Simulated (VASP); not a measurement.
# Converging a slab model of a single sheet of MoS2, part 4 of 4

Aim: find which settings matter for a slab model of a single sheet of MoS2, and what they cost.

VASP 6.6.1, plane waves and PAW; the level of theory is named at each step.

So far, highest filled level below the vacuum (eV): step 2 (the base run, PBEsol) 5.96; step 3 (another mesh, mesh points along a 3, k-mesh 3×3×1, PBEsol) 5.89; step 11 (a lower cutoff, ENCUT 210, PBEsol) 5.94; step 12 (a lower cutoff, ENCUT 280, PBEsol) 5.96; step 15 (another level, functional LDA, disp none) 6.17.

## (17) Another level, functional RPBE, disp none

This step: RPBE, no spin polarisation; plane waves and PAW (S, Mo) (VASP 6.6.1).

Contents of INCAR:

```
SYSTEM = MoS2
PREC = Normal
ENCUT = 350
EDIFF = 1E-06
NELM = 120
ISMEAR = 0
SIGMA = 0.05
LREAL = .FALSE.
ALGO = Normal
GGA = RP
NBANDS = 15
LORBIT = 11
LWAVE = .FALSE.
LCHARG = .FALSE.
KPAR = 4
IDIPOL = 3
LDIPOL = .TRUE.
DIPOL = 0.5 0.5 0.5
LVHAR = .TRUE.
LVACPOTAV = .TRUE.
```

Contents of POSCAR:

```
MoS2
1.0
    3.1690000000      0.0000000000      0.0000000000
   -1.5845000000      2.7444345050      0.0000000000
    0.0000000000      0.0000000000     18.1302960000
S Mo
2 1
Direct
    0.6666666670      0.3333333330      0.5863277690
    0.6666666670      0.3333333330      0.4136722310
    0.3333333330      0.6666666670      0.5000000000
```

Contents of KPOINTS:

```
Automatic mesh
0
Gamma
9 9 1
0 0 0
```

PAW data sets: S and Mo (PBE family, release 64).

Launch:

```
$ mpirun -np 4 vasp_std
```

What it wrote:

```text
[... set-up lines as in an earlier step ...]
 entering main loop
       N       E                     dE             d eps       ncg     rms          rms(c)
DAV:   1     0.108366967499E+03    0.10837E+03   -0.53134E+03   360   0.669E+02
DAV:   2    -0.119423857618E+02   -0.12031E+03   -0.11455E+03   561   0.166E+02
DAV:   3    -0.219219632853E+02   -0.99796E+01   -0.98662E+01   507   0.573E+01
DAV:   4    -0.220943522954E+02   -0.17239E+00   -0.17173E+00   473   0.909E+00
[...]
DAV:  21    -0.205721725656E+02   -0.20896E-05   -0.73435E-08   362   0.132E-03    0.479E-04
DAV:  22    -0.205721739654E+02   -0.13998E-05   -0.67932E-08   299   0.964E-04    0.442E-04
DAV:  23    -0.205721740719E+02   -0.10647E-06   -0.15931E-08   362   0.642E-04
 [... a notice as in an earlier step ...]

   1 F= -.20572174E+02 E0= -.20572174E+02  d E =-.183407E-12
```

It took 3.2 s on 4 MPI ranks of Intel Xeon 6975P-C (Granite Rapids), shared host; peak memory 0.59 GiB.

Parts of OUTCAR (step 17):

```text
  Total        1.2430782      1.2430782      0.6281743     -0.0000000      0.0000000      0.0000000
  in kB       12.6307469     12.6307469      6.3827927     -0.0000000      0.0000000      0.0000000
  external PRESSURE =      10.5480955 kB  Pullay stress =       0.0000000 kB

 POSITION                                       TOTAL-FORCE (eV/Angst)
 -----------------------------------------------------------------------------------
      1.58450      0.91481     10.63030        -0.000000      0.000000      0.225063
      1.58450      0.91481      7.50000         0.000000     -0.000000     -0.225063
     -0.00000      1.82962      9.06515        -0.000000      0.000000      0.000000
 -----------------------------------------------------------------------------------
    total drift:                               -0.000002      0.000001      0.000000

  FREE ENERGIE OF THE ION-ELECTRON SYSTEM (eV)
  ---------------------------------------------------
  free  energy   TOTEN  =       -20.5721740719 eV

  energy  without entropy=      -20.5721740719  energy(sigma->0) =      -20.57217407

[... 2 parts as in an earlier step ...]

[... 1 further part left out ...]
[key lines of the parts left out:]
E-fermi :  -1.8446
```

Against the base run its depth below the vacuum changes by -0.13 eV.

## (18) Another level, functional optB88-vdW, disp nonlocal

This step: optB88-vdW, no spin polarisation; plane waves and PAW (S, Mo) (VASP 6.6.1).

Changes to INCAR since step 17:

```diff
@@ -9,3 +9,8 @@
 ALGO = Normal
-GGA = RP
+GGA = BO
+AGGAC = 0
+LUSE_VDW = .TRUE.
+PARAM1 = 0.1833333333
+PARAM2 = 0.22
+LASPH = .TRUE.
 NBANDS = 15
```

POSCAR is that of step 17.

KPOINTS is that of step 17.

Launch:

```
$ mpirun -np 4 vasp_std
```

What it wrote:

```text
[banner, memory and clock lines left out]
running    4 mpi-ranks, on    1 nodes
[...]
|                                                                             |
|               ----> ADVICE to this user running VASP <----                  |
|                                                                             |
|     You have switched on vdW-DFT.                                           |
|     This routine was written and supplied by Jiri Klimes. We recommend      |
|     that you carefully read and cite the following publications:            |
|       J. Klimes, D.R. Bowler, A. Michelides                                 |
|          J. Phys.: Cond Matt. 22 022201 (2010)                              |
|       J. Klimes, D.R. Bowler, A. Michelides                                 |
|          Phys. Rev. B. 83, 195131 (2011)                                    |
|     and references therein.                                                 |
|                                                                             |

 [... a notice as in an earlier step ...]

 LDA part: xc-table for (Slater+PW92), standard interpolation
 POSCAR, INCAR and KPOINTS ok, starting setup
[...]
entering main loop
       N       E                     dE             d eps       ncg     rms          rms(c)
DAV:   1     0.112507748058E+03    0.11251E+03   -0.52928E+03   360   0.669E+02
DAV:   2    -0.691035320860E+01   -0.11942E+03   -0.11296E+03   569   0.165E+02
DAV:   3    -0.173400216449E+02   -0.10430E+02   -0.10300E+02   493   0.582E+01
DAV:   4    -0.175237480210E+02   -0.18373E+00   -0.18298E+00   480   0.932E+00
[...]
DAV:  23    -0.159516136039E+02    0.11605E-04   -0.19835E-05   367   0.327E-02    0.962E-04
DAV:  24    -0.159516096610E+02    0.39429E-05   -0.16229E-06   409   0.998E-03    0.738E-04
DAV:  25    -0.159516095442E+02    0.11680E-06   -0.18304E-06   312   0.114E-02
 [... a notice as in an earlier step ...]

   1 F= -.15951610E+02 E0= -.15951610E+02  d E =-.502541E-14
```

Wall time 32 s (4 MPI ranks); peak memory 1.2 GiB; 2.1 min of CPU time.

From OUTCAR (step 18):

```text
  Total        0.8150955      0.8150955      0.7717244      0.0000000      0.0000000      0.0000000
  in kB        8.2820737      8.2820737      7.8413854      0.0000000      0.0000000      0.0000000
  external PRESSURE =       8.1351776 kB  Pullay stress =       0.0000000 kB

 POSITION                                       TOTAL-FORCE (eV/Angst)
 -----------------------------------------------------------------------------------
      1.58450      0.91481     10.63030        -0.000000      0.000000      0.266171
      1.58450      0.91481      7.50000        -0.000000      0.000000     -0.266171
     -0.00000      1.82962      9.06515         0.000000      0.000000     -0.000000
 -----------------------------------------------------------------------------------
    total drift:                                0.000024     -0.000014     -0.000000

  FREE ENERGIE OF THE ION-ELECTRON SYSTEM (eV)
  ---------------------------------------------------
  free  energy   TOTEN  =       -15.9516095442 eV

  energy  without entropy=      -15.9516095442  energy(sigma->0) =      -15.95160954

[... 2 parts as in an earlier step ...]

[... 1 further part left out ...]
[key lines of the parts left out:]
E-fermi :  -2.1415
```

Against the base run its depth below the vacuum changes by +0.23 eV.

## (19) Another level, functional r2SCAN, disp none

This step: r2SCAN, no spin polarisation; plane waves and PAW (S, Mo) (VASP 6.6.1).

Changes to INCAR since step 18:

```diff
@@ -9,7 +9,3 @@
 ALGO = Normal
-GGA = BO
-AGGAC = 0
-LUSE_VDW = .TRUE.
-PARAM1 = 0.1833333333
-PARAM2 = 0.22
+METAGGA = R2SCAN
 LASPH = .TRUE.
```

POSCAR is that of step 18.

KPOINTS is that of step 18.

Launch:

```
$ mpirun -np 4 vasp_std
```

What it wrote:

```text
[banner, memory and clock lines left out]
running    4 mpi-ranks, on    1 nodes
[...]
[... a notice as in an earlier step ...]

 LDA part: xc-table for (None), standard interpolation
 POSCAR, INCAR and KPOINTS ok, starting setup
[...]
entering main loop
       N       E                     dE             d eps       ncg     rms          rms(c)
DAV:   1     0.828813996478E+02    0.82881E+02   -0.53891E+03   360   0.674E+02
DAV:   2    -0.391875737465E+02   -0.12207E+03   -0.11645E+03   560   0.169E+02
DAV:   3    -0.492427629906E+02   -0.10055E+02   -0.99372E+01   493   0.585E+01
DAV:   4    -0.494160264409E+02   -0.17326E+00   -0.17267E+00   481   0.913E+00
[...]
DAV:  19    -0.449434261294E+02   -0.63989E-05   -0.27787E-06   437   0.150E-02    0.365E-03
DAV:  20    -0.449434353618E+02   -0.92324E-05   -0.16122E-06   432   0.127E-02    0.292E-03
DAV:  21    -0.449434347301E+02    0.63177E-06   -0.49128E-07   314   0.680E-03
 [... a notice as in an earlier step ...]

   1 F= -.44943435E+02 E0= -.44943435E+02  d E =-.369601E-13
```

It took 9.8 s on 4 MPI ranks; peak memory 0.62 GiB.

OUTCAR, selected parts (step 19):

```text
  Total        0.3195651      0.3195651     -0.3570126      0.0000000      0.0000000     -0.0000000
  in kB        3.2470574      3.2470574     -3.6275556      0.0000000      0.0000000     -0.0000000
  external PRESSURE =       0.9555197 kB  Pullay stress =       0.0000000 kB

 POSITION                                       TOTAL-FORCE (eV/Angst)
 -----------------------------------------------------------------------------------
      1.58450      0.91481     10.63030         0.000000     -0.000000     -0.095335
      1.58450      0.91481      7.50000         0.000000     -0.000000      0.095335
     -0.00000      1.82962      9.06515        -0.000000      0.000000      0.000000
 -----------------------------------------------------------------------------------
    total drift:                                0.000001     -0.000001      0.000000

  FREE ENERGIE OF THE ION-ELECTRON SYSTEM (eV)
  ---------------------------------------------------
  free  energy   TOTEN  =       -44.9434347301 eV

  energy  without entropy=      -44.9434347301  energy(sigma->0) =      -44.94343473

[... 2 parts as in an earlier step ...]

[... 1 further part left out ...]
[key lines of the parts left out:]
E-fermi :  -2.1136
```

Against the base run its depth below the vacuum changes by +0.17 eV.

## (20) Side by side

Times are for 4 MPI ranks of Intel Xeon 6975P-C (Granite Rapids), shared host. Results by setting:

```csv
no.,functional,highest filled level below the vacuum (eV),time,memory (GiB)
1,LDA,6.175,2.6 s,0.54
2,PBE,5.924,3.2 s,0.6
3,RPBE,5.829,3.2 s,0.59
4,optB88-vdW,6.197,32 s,1.2
5,r2SCAN,6.137,9.8 s,0.62
```

## (21) With spin orbit coupling

This step: PBEsol, spin-orbit coupling, no spin polarisation; plane waves and PAW (S, Mo) (VASP 6.6.1).

For heavy elements spin-orbit coupling shifts the highest filled levels.

Changes to INCAR since step 19:

```diff
@@ -9,5 +9,10 @@
 ALGO = Normal
-METAGGA = R2SCAN
+GGA = PS
+LNONCOLLINEAR = .TRUE.
+MAGMOM = 0 0 0 0 0 0 0 0 0
+NBANDS = 30
+GGA_COMPAT = .FALSE.
 LASPH = .TRUE.
-NBANDS = 15
+LSORBIT = .TRUE.
+LMAXMIX = 4
 LORBIT = 11
```

POSCAR is that of step 19.

KPOINTS is that of step 19.

Launch:

```
$ mpirun -np 4 vasp_ncl
```

What it wrote:

```text
[... set-up lines as in an earlier step ...]
 entering main loop
       N       E                     dE             d eps       ncg     rms          rms(c)
DAV:   1     0.106677239969E+03    0.10668E+03   -0.53187E+03  1148   0.675E+02
DAV:   2    -0.121608214285E+02   -0.11884E+03   -0.11297E+03  1652   0.174E+02
DAV:   3    -0.246364790857E+02   -0.12476E+02   -0.12283E+02  1508   0.627E+01
DAV:   4    -0.249371194986E+02   -0.30064E+00   -0.29958E+00  1412   0.114E+01
[...]
DAV:  22    -0.233820170743E+02   -0.43769E-05   -0.11412E-07  1048   0.153E-03    0.701E-04
DAV:  23    -0.233820199858E+02   -0.29115E-05   -0.11305E-07   984   0.126E-03    0.585E-04
DAV:  24    -0.233820206208E+02   -0.63497E-06   -0.30006E-08   858   0.841E-04
 [... a notice as in an earlier step ...]

   1 F= -.23382021E+02 E0= -.23382021E+02  d E =-.173561E-10  mag=     0.0000     0.0000     0.0000
```

It took 19 s on 4 MPI ranks; peak memory 1.1 GiB; 74 s of CPU time.

From OUTCAR (step 21):

```text
  Total       -1.1853821     -1.1853821     -0.9206418      0.0000000      0.0000000      0.0000000
  in kB      -12.0445048    -12.0445048     -9.3545152      0.0000000      0.0000000      0.0000000
  external PRESSURE =     -11.1478416 kB  Pullay stress =       0.0000000 kB

 POSITION                                       TOTAL-FORCE (eV/Angst)
 -----------------------------------------------------------------------------------
      1.58450      0.91481     10.63030         0.000000     -0.000000     -0.272708
      1.58450      0.91481      7.50000         0.000000     -0.000000      0.272708
     -0.00000      1.82962      9.06515        -0.000000      0.000000     -0.000000
 -----------------------------------------------------------------------------------
    total drift:                               -0.000002      0.000001     -0.000000

  FREE ENERGIE OF THE ION-ELECTRON SYSTEM (eV)
  ---------------------------------------------------
  free  energy   TOTEN  =       -23.3820206208 eV

  energy  without entropy=      -23.3820206208  energy(sigma->0) =      -23.38202062

 magnetization (x)
# of ion       s       p       d       tot
------------------------------------------
    1        0.000   0.000   0.000   0.000
    2        0.000   0.000   0.000   0.000
    3        0.000   0.000  -0.000  -0.000
--------------------------------------------------
tot          0.000   0.000  -0.000  -0.000

 magnetization (y)
# of ion       s       p       d       tot
------------------------------------------
    1        0.000   0.000   0.000   0.000
    2        0.000   0.000   0.000   0.000
    3       -0.000   0.000   0.000  -0.000
--------------------------------------------------
tot         -0.000   0.000   0.000  -0.000

 magnetization (z)
# of ion       s       p       d       tot
------------------------------------------
    1       -0.000  -0.000   0.000  -0.000
    2       -0.000   0.000   0.000  -0.000
    3       -0.000   0.000   0.000  -0.000
--------------------------------------------------
tot         -0.000  -0.000   0.000  -0.000

[... 1 part as in an earlier step ...]

[... 2 further parts left out ...]
[key lines of the parts left out:]
E-fermi :  -1.9345
```

LASPH is switched on together with spin-orbit coupling, so the change from the scalar run holds both.

Numbers from this step:

| Property | Result |
| --- | --- |
| electronic cycles | 24 |
| free energy (TOTEN) | -23.38 eV |
| Fermi energy | -1.935 eV |
| vacuum levels | 3.742, 3.742 eV |
| ionisation potentials of the upper and lower face | 5.882, 5.882 eV |
| electron affinities of the upper and lower face | 4.234, 4.234 eV |
| highest filled level below the vacuum | 5.882 eV |
| gap on the k-mesh | 1.648 eV |
| least direct gap on the k-mesh | 1.648 eV |

Against the base run its depth below the vacuum changes by -0.08 eV.

## (22) The ladder

Times are for 4 MPI ranks of Intel Xeon 6975P-C (Granite Rapids), shared host. The series side by side:

```csv
no.,run,electronic cycles,bands,irreducible k-points,free energy (TOTEN) (eV),eigenvalues first band,time,memory (GiB)
1,base run,22,15,12,-23.36,1,3.2 s,0.6
2,series over the cutoff,23,15,12,-23.26,1,1.8 s,0.51
3,series over the cutoff,23,15,12,-23.34,1,2.6 s,0.53
4,series over the smearing,22,15,12,-23.36,1,3 s,0.6
5,series over the smearing,22,15,12,-23.36,1,3 s,0.59
6,with spin orbit coupling,24,30,19,-23.38,7,19 s,1.1
```

## (23) All runs together

This step: slab, study of settings, base PBEsol; plane waves and PAW (VASP 6.6.1).

No new run; the numbers come from the runs before.

Numbers from this step:

* highest filled level below the vacuum: 5.963 eV

Energies of other functionals are not comparable and are left out. All runs:

```csv
change from the base run,level below the vacuum (eV),shift (eV),energy change (meV/atom),core seconds
base,5.963,0,0,12.8
mesh 3 x 3,5.89,-0.073,-12.5,6.4
mesh 6 x 6,5.962,-0.002,0.4,10.4
mesh 12 x 12,5.963,0,0,15.2
vacuum 5 A,-,-,10.5,6.4
vacuum 8 A,5.946,-0.018,0,8
vacuum 24 A,5.964,0.001,0.1,18.4
cutoff 210 eV,5.941,-0.022,32.9,7.2
cutoff 280 eV,5.963,0,7,10.4
smearing 0.02 eV,5.963,0,0,12
smearing 0.4 eV,5.963,0,0,12
LDA,6.175,0.212,-,10.4
PBE,5.923,-0.04,-,12.8
RPBE,5.829,-0.134,-,12.8
optB88-vdW,6.197,0.233,-,128
r2SCAN,6.137,0.173,-,39.2
spin-orbit coupling,5.882,-0.082,-,76
```

## (24) Results

* highest filled level below the vacuum: 5.96 eV

In words: The base run puts the highest filled level 5.96 eV below the vacuum at the upper face. Among the meshes tried the largest shift is -0.07 eV (mesh 3 x 3, at 0.5 times the cost). Among the vacuum widths the largest shift is -0.02 eV (vacuum 8 A, at 0.62 times the cost). Among the lower cutoffs the largest shift is -0.02 eV (cutoff 210 eV, at 0.56 times the cost). The smearing widths shift it by about 0.01 eV or less. With vacuum 5 A the program printed no vacuum level, so no level is given there, and the line on vacuum widths holds for the others alone. The functionals span 0.37 eV, from RPBE to optB88-vdW. The program warns that it found no field-free region at its default tolerance, also in runs whose level could not be checked against a flat part of the potential; that adds doubt to those levels. The thickness of the slab was not varied, and the small cell can't reconstruct. The run with spin-orbit coupling also switches on LASPH, which the base run lacks. Costs come from a shared host, and the base run also writes a finer density of states, so small ratios mean little. All runs hold the atoms as cut and share one family of PAW data sets, so relaxation and each functional's own lattice are left out. LASPH is on in the runs with optB88-vdW and r2SCAN and off in those with LDA, PBE, PBEsol and RPBE, so these rows differ in more than the functional.

[Lines on the potential files, build, host, timing and source positions are cut from VASP's logs without a mark.]

[Logs are printed without paths, hosts, clocks, repeated set-up lines and the standing remarks that a program may print on its own settings, such as how far it seeks lower states.]

[Hosts, paths, dates, database ids (printed as entryN), source tags and the programs' standing remarks are cut or masked in the printed files.]

[In band tables of VASP the shares of atoms and orbitals are scaled to a sum of 1 inside the atoms' spheres.]

[Runs that stopped without an error message from VASP are left out.]
